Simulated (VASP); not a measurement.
# MgCd3 (I4/mmm) in VASP: a series of runs

The runs below take MgCd3 through single point, with PBEsol.

Program: VASP 6.6.1. These are calculated values, not measurements. Logs are shortened: lines on timing, memory, paths and dates and some standing lists are left out, and cuts for length are marked.

### 1 The cell of the first run

It takes space group I4/mmm (No. 139, tetragonal). Conventional cell: a = 4.392 Å, b = 4.392 Å, c = 8.822 Å, α = 90.00°, β = 90.00°, γ = 90.00°. Mg (site symmetry 4/mmm) has 12 Cd at 3.11 Å within 4.1 Å. Within 4.1 Å of Cd (site symmetry 4/mmm) lie 4 Mg at 3.11 Å and 8 Cd at 3.11 Å. Cd (site symmetry -4m2) has 8 Cd at 3.11 Å and 4 Mg at 3.11 Å within 4.1 Å.

### 2 Single point, PBEsol

Input file INCAR:

```
PREC     = Accurate       # precision mode
ENCUT    = 520            # plane-wave cutoff, eV
EDIFF    = 1E-6           # SCF threshold, eV
ISMEAR   = 1              # smearing method
SIGMA    = 0.3            # smearing width, eV
LREAL    = F              # projectors in reciprocal space
LASPH    = T              # aspherical terms in the spheres
NELM     = 100            # most SCF steps
ALGO     = Normal         # electronic algorithm
ISIF     = 2              # what is computed and relaxed
LWAVE    = F              # write WAVECAR
LCHARG   = T              # write CHGCAR
GGA      = PS             # functional
LELF     = T              # ELF
LVHAR    = T            
NBANDS   = 27             # bands
```

Input file KPOINTS:

```
regular mesh
0
Gamma
  8 8 8
```

Input file POSCAR:

```
MgCd3
1.0
    5.3948600000      0.0000000000      0.0000000000
    1.8188503239      5.0790056034      0.0000000000
   -3.6068546838     -2.5395024650      3.1058076148
Mg Cd
1 3
Direct
    0.0000000000      0.0000000000      0.0000000000
    0.5000000000      0.5000000000      0.0000000000
    0.2500000000      0.7500000000      0.5000000000
    0.7500000000      0.2500000000      0.5000000000
```

Potentials or basis: VASP PAW PBE potentials, release 64 (Mg, Cd).

Run with:

```sh
> cat potpaw_PBE.64/Mg/POTCAR potpaw_PBE.64/Cd/POTCAR > POTCAR
> mpirun -np 1 vasp_std > vasp.out
```

OUTCAR:

```text
PREC = Accurate
   ENCUT = 520
   EDIFF = 1E-6
   ISMEAR = 1
   LREAL = F
   LASPH = T
   NELM = 100
   ISIF = 2
   GGA = PS

 ion  position               nearest neighbor table
   1  0.000  0.000  0.000-   2 3.11   2 3.11   2 3.11   2 3.11   3 3.11   4 3.11   4 3.11   3 3.11
                             3 3.11   4 3.11   4 3.11   3 3.11
   2  0.500  0.500  0.000-   1 3.11   1 3.11   1 3.11   1 3.11   4 3.11   3 3.11   4 3.11   3 3.11
                             4 3.11   3 3.11   3 3.11   4 3.11
   3  0.250  0.750  0.500-   4 3.11   4 3.11   4 3.11   4 3.11   2 3.11   1 3.11   2 3.11   1 3.11
                             2 3.11   1 3.11   1 3.11   2 3.11
   4  0.750  0.250  0.500-   3 3.11   3 3.11   3 3.11   3 3.11   1 3.11   2 3.11   2 3.11   1 3.11
                             1 3.11   2 3.11   2 3.11   1 3.11

  LATTYP: Found a body centered tetragonal cell.
 ALAT       =     4.3922746637
 C/A-ratio  =     2.0086068824

  Lattice vectors:

 A1 = (   5.3948600000,   0.0000000000,   0.0000000000)
 A2 = (   1.8188503239,   5.0790056034,   0.0000000000)
 A3 = (  -3.6068546838,  -2.5395024650,   3.1058076148)

Analysis of symmetry for initial positions (statically):
=====================================================================
 Subroutine PRICEL returns:
 Original cell was already a primitive cell.

 Routine SETGRP: Setting up the symmetry group for a
 body centered tetragonal supercell.

 Subroutine GETGRP returns: Found 16 space group operations
 (whereof 16 operations were pure point group operations)
 out of a pool of 16 trial point group operations.

The static configuration has the point symmetry D_4h.

Analysis of symmetry for dynamics (positions and initial velocities):
=====================================================================
 Subroutine PRICEL returns:
 Original cell was already a primitive cell.

 Routine SETGRP: Setting up the symmetry group for a
 body centered tetragonal supercell.

 Subroutine GETGRP returns: Found 16 space group operations
 (whereof 16 operations were pure point group operations)
 out of a pool of 16 trial point group operations.

The dynamic configuration has the point symmetry D_4h.

 Subroutine INISYM returns: Found 16 space group operations
 (whereof 16 operations are pure point group operations),
 and found     1 'primitive' translations

----------------------------------------------------------------------------------------

                                     Primitive cell

  volume of cell :      85.1008

  direct lattice vectors                    reciprocal lattice vectors
     5.394860000  0.000000000  0.000000000     0.185361622 -0.066380129  0.160988701
     1.818850324  5.079005603  0.000000000     0.000000000  0.196888934  0.160988701
    -3.606854684 -2.539502465  3.105807615     0.000000000  0.000000000  0.321977445

  length of vectors
     5.394860000  5.394860000  5.394860000     0.254327769  0.254327769  0.321977445

  position of ions in fractional coordinates (direct lattice)
     0.000000000  0.000000000  0.000000000
     0.500000000  0.500000000  0.000000000
     0.250000000  0.750000000  0.500000000
     0.750000000  0.250000000  0.500000000

  ion indices of the primitive-cell ions
   primitive index   ion index
                 1           1
                 2           2
                 3           3
                 4           4

----------------------------------------------------------------------------------------

 KPOINTS: regular mesh

Automatic generation of k-mesh.
 Grid dimensions read from file:
 generate k-points for:    8    8    8

 Generating k-lattice:

  Cartesian coordinates                     Fractional coordinates (reciprocal lattice)
     0.023170203 -0.008297516  0.020123588     0.125000000  0.000000000 -0.000000000
     0.000000000  0.024611117  0.020123588     0.000000000  0.125000000  0.000000000
     0.000000000  0.000000000  0.040247181     0.000000000  0.000000000  0.125000000

  Length of vectors
     0.031790971  0.031790971  0.040247181

  Shift w.r.t. Gamma in fractional coordinates (k-lattice)
     0.000000000  0.000000000  0.000000000

 Subroutine IBZKPT returns following result:
 ===========================================

 Found     59 irreducible k-points:

 Following reciprocal coordinates:
            Coordinates               Weight
  0.000000  0.000000  0.000000      1.000000
  0.125000  0.000000  0.000000      8.000000
  0.250000  0.000000  0.000000      8.000000
  0.375000  0.000000  0.000000      8.000000
  0.500000  0.000000  0.000000      4.000000
  0.125000  0.125000  0.000000      8.000000
[... 16 lines left out ...]
  0.250000  0.125000  0.125000     16.000000
  0.375000  0.125000  0.125000      8.000000
 [... further k-points ...]
   k-points           NKPTS =     59   k-points in BZ     NKDIM =     59   number of bands    NBANDS=     27
   number of dos      NEDOS =    301   number of ions     NIONS =      4
   total plane-waves  NPLWV =  64000
   dimension x,y,z NGX =    40 NGY =   40 NGZ =   40
   dimension x,y,z NGXF=    80 NGYF=   80 NGZF=   80
   ions per type =               1   3
   NGX,Y,Z   is equivalent  to a cutoff of  12.33, 12.33, 12.33 a.u.
   NGXF,Y,Z  is equivalent  to a cutoff of  24.65, 24.65, 24.65 a.u.
 SYSTEM =  unknown system
   PREC   = accura    normal or accurate (medium, high low for compatibility)
   ISTART =      0    job   : 0-new  1-cont  2-samecut
   ICHARG =      2    charge: 1-file 2-atom 10-const
   ISPIN  =      1    spin polarized calculation?
   LNONCOLLINEAR =      F non collinear calculations
   LSORBIT =      F    spin-orbit coupling
   LASPH  =      T    aspherical Exc in radial PAW
   ENCUT  =  520.0 eV  38.22 Ry    6.18 a.u.  10.03 10.03 10.03*2*pi/ulx,y,z
   NELM   =    100;   NELMIN=  2; NELMDL= -5     # of ELM steps
   EDIFF  = 0.1E-05   stopping-criterion for ELM
   LREAL  =      F    real-space projection
   EDIFFG = 0.1E-04   stopping-criterion for IOM
   NSW    =      0    number of steps for IOM
   IBRION =     -1    ionic relax: 0-MD 1-quasi-New 2-CG
   NFREE  =      0    steps in history (QN), initial steepest desc. (CG)
   ISIF   =      2    stress and relaxation
   ISYM   =      2    0-nonsym 1-usesym 2-fastsym
   POTIM  = 0.5000    time-step for ionic-motion
   TEBEG  =    0.0;   TEEND  =   0.0 temperature during run
   PSTRESS=    0.0 pullay stress
   NELECT =      38.0000    total number of electrons
   NUPDOWN=      -1.0000    fix difference up-down
   EMIN   =  10.00;   EMAX   =-10.00  energy-range for DOS
   EFERMI =   0.00;   METHOD = LEGACY
   ISMEAR =     1;   SIGMA  =   0.30  broadening in eV -4-tet -1-fermi 0-gaus
   EFERMI_NEDOS =   21; number of points for ismear=-14 and -15
   IALGO  =     38    algorithm
   IMIX   =      4    mixing-type and parameters
     AMIX     =   0.40;   BMIX     =  1.00
     AMIX_MAG =   1.60;   BMIX_MAG =  1.00
  volume/ion in A,a.u.               =      21.28       143.57
  Fermi-wavevector in a.u.,A,eV,Ry     =   1.251291  2.364597 21.303029  1.565728
  Thomas-Fermi vector in A             =   2.385245
   LORBIT       =      0    0 simple, 1 ext, 2 COOP (PROOUT), +10 PAW based schemes
   GGA     = PS    functional components
   LHFCALC =     F    Hartree Fock is set to
   AEXX    =    0.0000 exact exchange contribution
   IVDW    =     0    specifies the selected vdW correction
   LEPSILON=     F    determine dielectric tensor
   LRPA    =     F    only Hartree local field effects (RPA)
 non-spin polarized calculation
 Methfessel and Paxton  Order N= 1 SIGMA  =   0.30
  energy-cutoff  :      520.00
  volume of cell :       85.10
 maximum number of plane-waves:      2328
   NGX = 21   NGY = 21   NGZ = 21

 number of electron      37.9999991 magnetization

 Free energy of the ion-electron system (eV)
  ---------------------------------------------------
  ext. energy  EPLUGINS =         0.00000000
  ---------------------------------------------------
  free energy    TOTEN  =        -5.59700236 eV

  energy without entropy =       -5.59643813  energy(sigma->0) =       -5.59681428

 E-fermi :   2.8567     XC(G=0): -10.6663

 val. band max:        2.8539112946   @ k =  -0.3750   0.2500  -0.0000
 cond. band min:       2.8691632840   @ k =  -0.1250   0.1250   0.1250
 fundamental gap:      0.0152519894
 Fermi energy:         2.8566625557

 k-point     1 :       0.0000    0.0000    0.0000
  band No.  band energies     occupation
      1      -6.6491      2.00000
      2      -6.5619      2.00000
      3      -6.4595      2.00000
      4      -6.2066      2.00000
      5      -6.2066      2.00000
      6      -6.1989      2.00000
[... 19 lines left out ...]
     26       6.8738     -0.00000
     27       9.8965      0.00000

 k-point     2 :       0.1250    0.0000    0.0000
  band No.  band energies     occupation
      1      -6.6096      2.00000
      2      -6.5394      2.00000
      3      -6.4215      2.00000
      4      -6.2933      2.00000
      5      -6.2786      2.00000
      6      -6.1255      2.00000
[... 19 lines left out ...]
     26       8.1979     -0.00000
     27       9.0363      0.00000

 k-point     3 :       0.2500    0.0000    0.0000
  band No.  band energies     occupation
      1      -6.4958      2.00000
      2      -6.4905      2.00000
      3      -6.3721      2.00000
      4      -6.3289      2.00000
      5      -6.2780      2.00000
      6      -6.0916      2.00000
[... 19 lines left out ...]
     26       8.1357     -0.00000
     27       9.2039      0.00000

 k-point     4 :       0.3750    0.0000    0.0000
  band No.  band energies     occupation
      1      -6.4458      2.00000
      2      -6.4242      2.00000
      3      -6.3270      2.00000
      4      -6.2125      2.00000
      5      -6.2000      2.00000
      6      -6.0578      2.00000
[... 19 lines left out ...]
     26       8.5190     -0.00000
     27      11.1570      0.00000
[... 516 lines left out ...]
      4      -6.2844      2.00000
      5      -6.1954      2.00000
      6      -6.1349      2.00000
[... 19 lines left out ...]
     26      10.4469      0.00000
     27      11.0678      0.00000

 k-point    23 :       0.2500    0.1250    0.1250
  band No.  band energies     occupation
      1      -6.5084      2.00000
      2      -6.4157      2.00000
      3      -6.3278      2.00000
      4      -6.2336      2.00000
      5      -6.2114      2.00000
      6      -6.1516      2.00000
[... 19 lines left out ...]
     26      11.0388      0.00000
     27      11.7237      0.00000

 k-point    24 :       0.3750    0.1250    0.1250
  band No.  band energies     occupation
      1      -6.4898      2.00000
      2      -6.3835      2.00000
      3      -6.3303      2.00000
      4      -6.2851      2.00000
      5      -6.2076      2.00000
      6      -6.0973      2.00000
[... 19 lines left out ...]
     26      10.2735      0.00000
     27      10.9148      0.00000

 [... further k-points ...]

------------------------ aborting loop because EDIFF is reached ----------------------------------------

  FORCE on cell =-STRESS in cart. coord.  units (eV):
  Direction    XX          YY          ZZ          XY          YZ          ZX
  --------------------------------------------------------------------------------------
  -------------------------------------------------------------------------------------
  Total       -0.5615991     -0.6503839     -0.7376633      0.1239625     -0.0000001     -0.0000001
  in kB      -10.5731297    -12.2446651    -13.8878608      2.3338198     -0.0000015     -0.0000021
  external PRESSURE =     -12.2352185 kB  Pullay stress =       0.0000000 kB

 VOLUME and BASIS-vectors are now :
 -----------------------------------------------------------------------------
  energy-cutoff  :      520.00
  volume of cell :       85.10
      direct lattice vectors                 reciprocal lattice vectors
     5.394860000  0.000000000  0.000000000     0.185361622 -0.066380129  0.160988701
     1.818850324  5.079005603  0.000000000     0.000000000  0.196888934  0.160988701
    -3.606854684 -2.539502465  3.105807615     0.000000000  0.000000000  0.321977445

 POSITION                                       TOTAL-FORCE (eV/Angst)
 -----------------------------------------------------------------------------------
      0.00000      0.00000      0.00000        -0.000000      0.000000      0.000000
      3.60686      2.53950      0.00000        -0.000000      0.000000      0.000000
      0.90943      2.53950      1.55290        -0.000000      0.000000     -0.000000
      2.69743      0.00000      1.55290         0.000000     -0.000000      0.000000
 -----------------------------------------------------------------------------------
    total drift:                               -0.000000      0.000000     -0.000000

  FREE ENERGIE OF THE ION-ELECTRON SYSTEM (eV)
  ---------------------------------------------------
  free  energy   TOTEN  =        -5.5970023593 eV

  energy  without entropy=       -5.5964381328  energy(sigma->0) =       -5.59681428
```

Run time: 1.7 min. Hardware: 1 thread of Intel Xeon Platinum 8259CL at 2.50GHz (Skylake/Cascade Lake), shared host; peak memory 0.31 GiB.

What came out:

```yaml
Free_energy: -5.5970 eV
Pressure: -1.2 GPa
Band_gap_on_the_k_mesh: zero (bands 19 and 20 overlap by 3.61 eV)
```

Stress tensor (GPa, compression positive):
```
-1.06  0.23  0.00
 0.23 -1.22  0.00
 0.00  0.00 -1.39
```

Caveat: so wide a smearing shifts energies and pressures; the PAW data sets were made with another functional, which shifts forces and pressure a little.

### 3 Single point, PBEsol

Input file INCAR:

```
SYSTEM = MgCd3
PREC     = Accurate       ! precision mode
ENCUT    = 520            ! plane-wave cutoff, eV
EDIFF    = 1E-7           ! SCF threshold, eV
ISMEAR   = 1              ! smearing method
SIGMA    = 0.2            ! smearing width, eV
LREAL    = .FALSE.        ! projectors in reciprocal space
LASPH    = .TRUE.         ! aspherical terms in the spheres
NELM     = 60             ! most SCF steps
ALGO     = Normal         ! electronic algorithm
ISIF     = 2              ! what is computed and relaxed
LWAVE    = .FALSE.        ! write WAVECAR
LCHARG   = .TRUE.         ! write CHGCAR
GGA      = PS             ! functional
LELF     = .TRUE.         ! ELF
LVHAR    = .TRUE.       
NBANDS   = 27             ! bands
```

Input file KPOINTS:

```
Automatic mesh
0
G
  8 8 8
  0 0 0
```

POSCAR is that of step 2.

Potentials or basis: VASP PAW PBE potentials, release 64 (Mg, Cd).

Run with:

```sh
> cat potpaw_PBE.64/Mg/POTCAR potpaw_PBE.64/Cd/POTCAR > POTCAR
> mpirun -np 1 vasp_std > vasp.out
```

OUTCAR:

```text
SYSTEM = MgCd3
   PREC = Accurate
   ENCUT = 520
   EDIFF = 1E-7
   ISMEAR = 1
   LREAL = .FALSE.
   LASPH = .TRUE.
   NELM = 60
   ISIF = 2
   GGA = PS

 ion  position               nearest neighbor table
   1  0.000  0.000  0.000-   2 3.11   2 3.11   2 3.11   2 3.11   3 3.11   4 3.11   4 3.11   3 3.11
                             3 3.11   4 3.11   4 3.11   3 3.11
   2  0.500  0.500  0.000-   1 3.11   1 3.11   1 3.11   1 3.11   4 3.11   3 3.11   4 3.11   3 3.11
                             4 3.11   3 3.11   3 3.11   4 3.11
   3  0.250  0.750  0.500-   4 3.11   4 3.11   4 3.11   4 3.11   2 3.11   1 3.11   2 3.11   1 3.11
                             2 3.11   1 3.11   1 3.11   2 3.11
   4  0.750  0.250  0.500-   3 3.11   3 3.11   3 3.11   3 3.11   1 3.11   2 3.11   2 3.11   1 3.11
[... 925 lines left out ...]
  Total       -0.5894818     -0.6547533     -0.7189182      0.0911329     -0.0000001     -0.0000001
  in kB      -11.0980726    -12.3269276    -13.5349499      1.7157435     -0.0000015     -0.0000021
  external PRESSURE =     -12.3199834 kB  Pullay stress =       0.0000000 kB

 VOLUME and BASIS-vectors are now :
 -----------------------------------------------------------------------------
  energy-cutoff  :      520.00
  volume of cell :       85.10
      direct lattice vectors                 reciprocal lattice vectors
     5.394860000  0.000000000  0.000000000     0.185361622 -0.066380129  0.160988701
     1.818850324  5.079005603  0.000000000     0.000000000  0.196888934  0.160988701
    -3.606854684 -2.539502465  3.105807615     0.000000000  0.000000000  0.321977445

 POSITION                                       TOTAL-FORCE (eV/Angst)
 -----------------------------------------------------------------------------------
      0.00000      0.00000      0.00000         0.000000      0.000000      0.000000
      3.60686      2.53950      0.00000         0.000000      0.000000      0.000000
      0.90943      2.53950      1.55290         0.000000     -0.000000     -0.000000
      2.69743      0.00000      1.55290        -0.000000      0.000000      0.000000
 -----------------------------------------------------------------------------------
    total drift:                               -0.000000      0.000000     -0.000000

  FREE ENERGIE OF THE ION-ELECTRON SYSTEM (eV)
  ---------------------------------------------------
  free  energy   TOTEN  =        -5.5962012005 eV

  energy  without entropy=       -5.5932347983  energy(sigma->0) =       -5.59521240
```

Run time: 2.1 min. Hardware: 1 thread of Intel Xeon Platinum 8259CL at 2.50GHz (Skylake/Cascade Lake), shared host; peak memory 0.31 GiB.

What came out:

| Quantity | Value |
| --- | --- |
| Free energy | -5.5962 eV |
| Pressure | -1.2 GPa |
| Band gap on the k mesh | zero (bands 19 and 20 overlap by 3.61 eV) |

Stress tensor (GPa, compression positive):
```
-1.11  0.17  0.00
 0.17 -1.23  0.00
 0.00  0.00 -1.35
```

Caveat: the PAW data sets were made with another functional, which shifts forces and pressure a little.
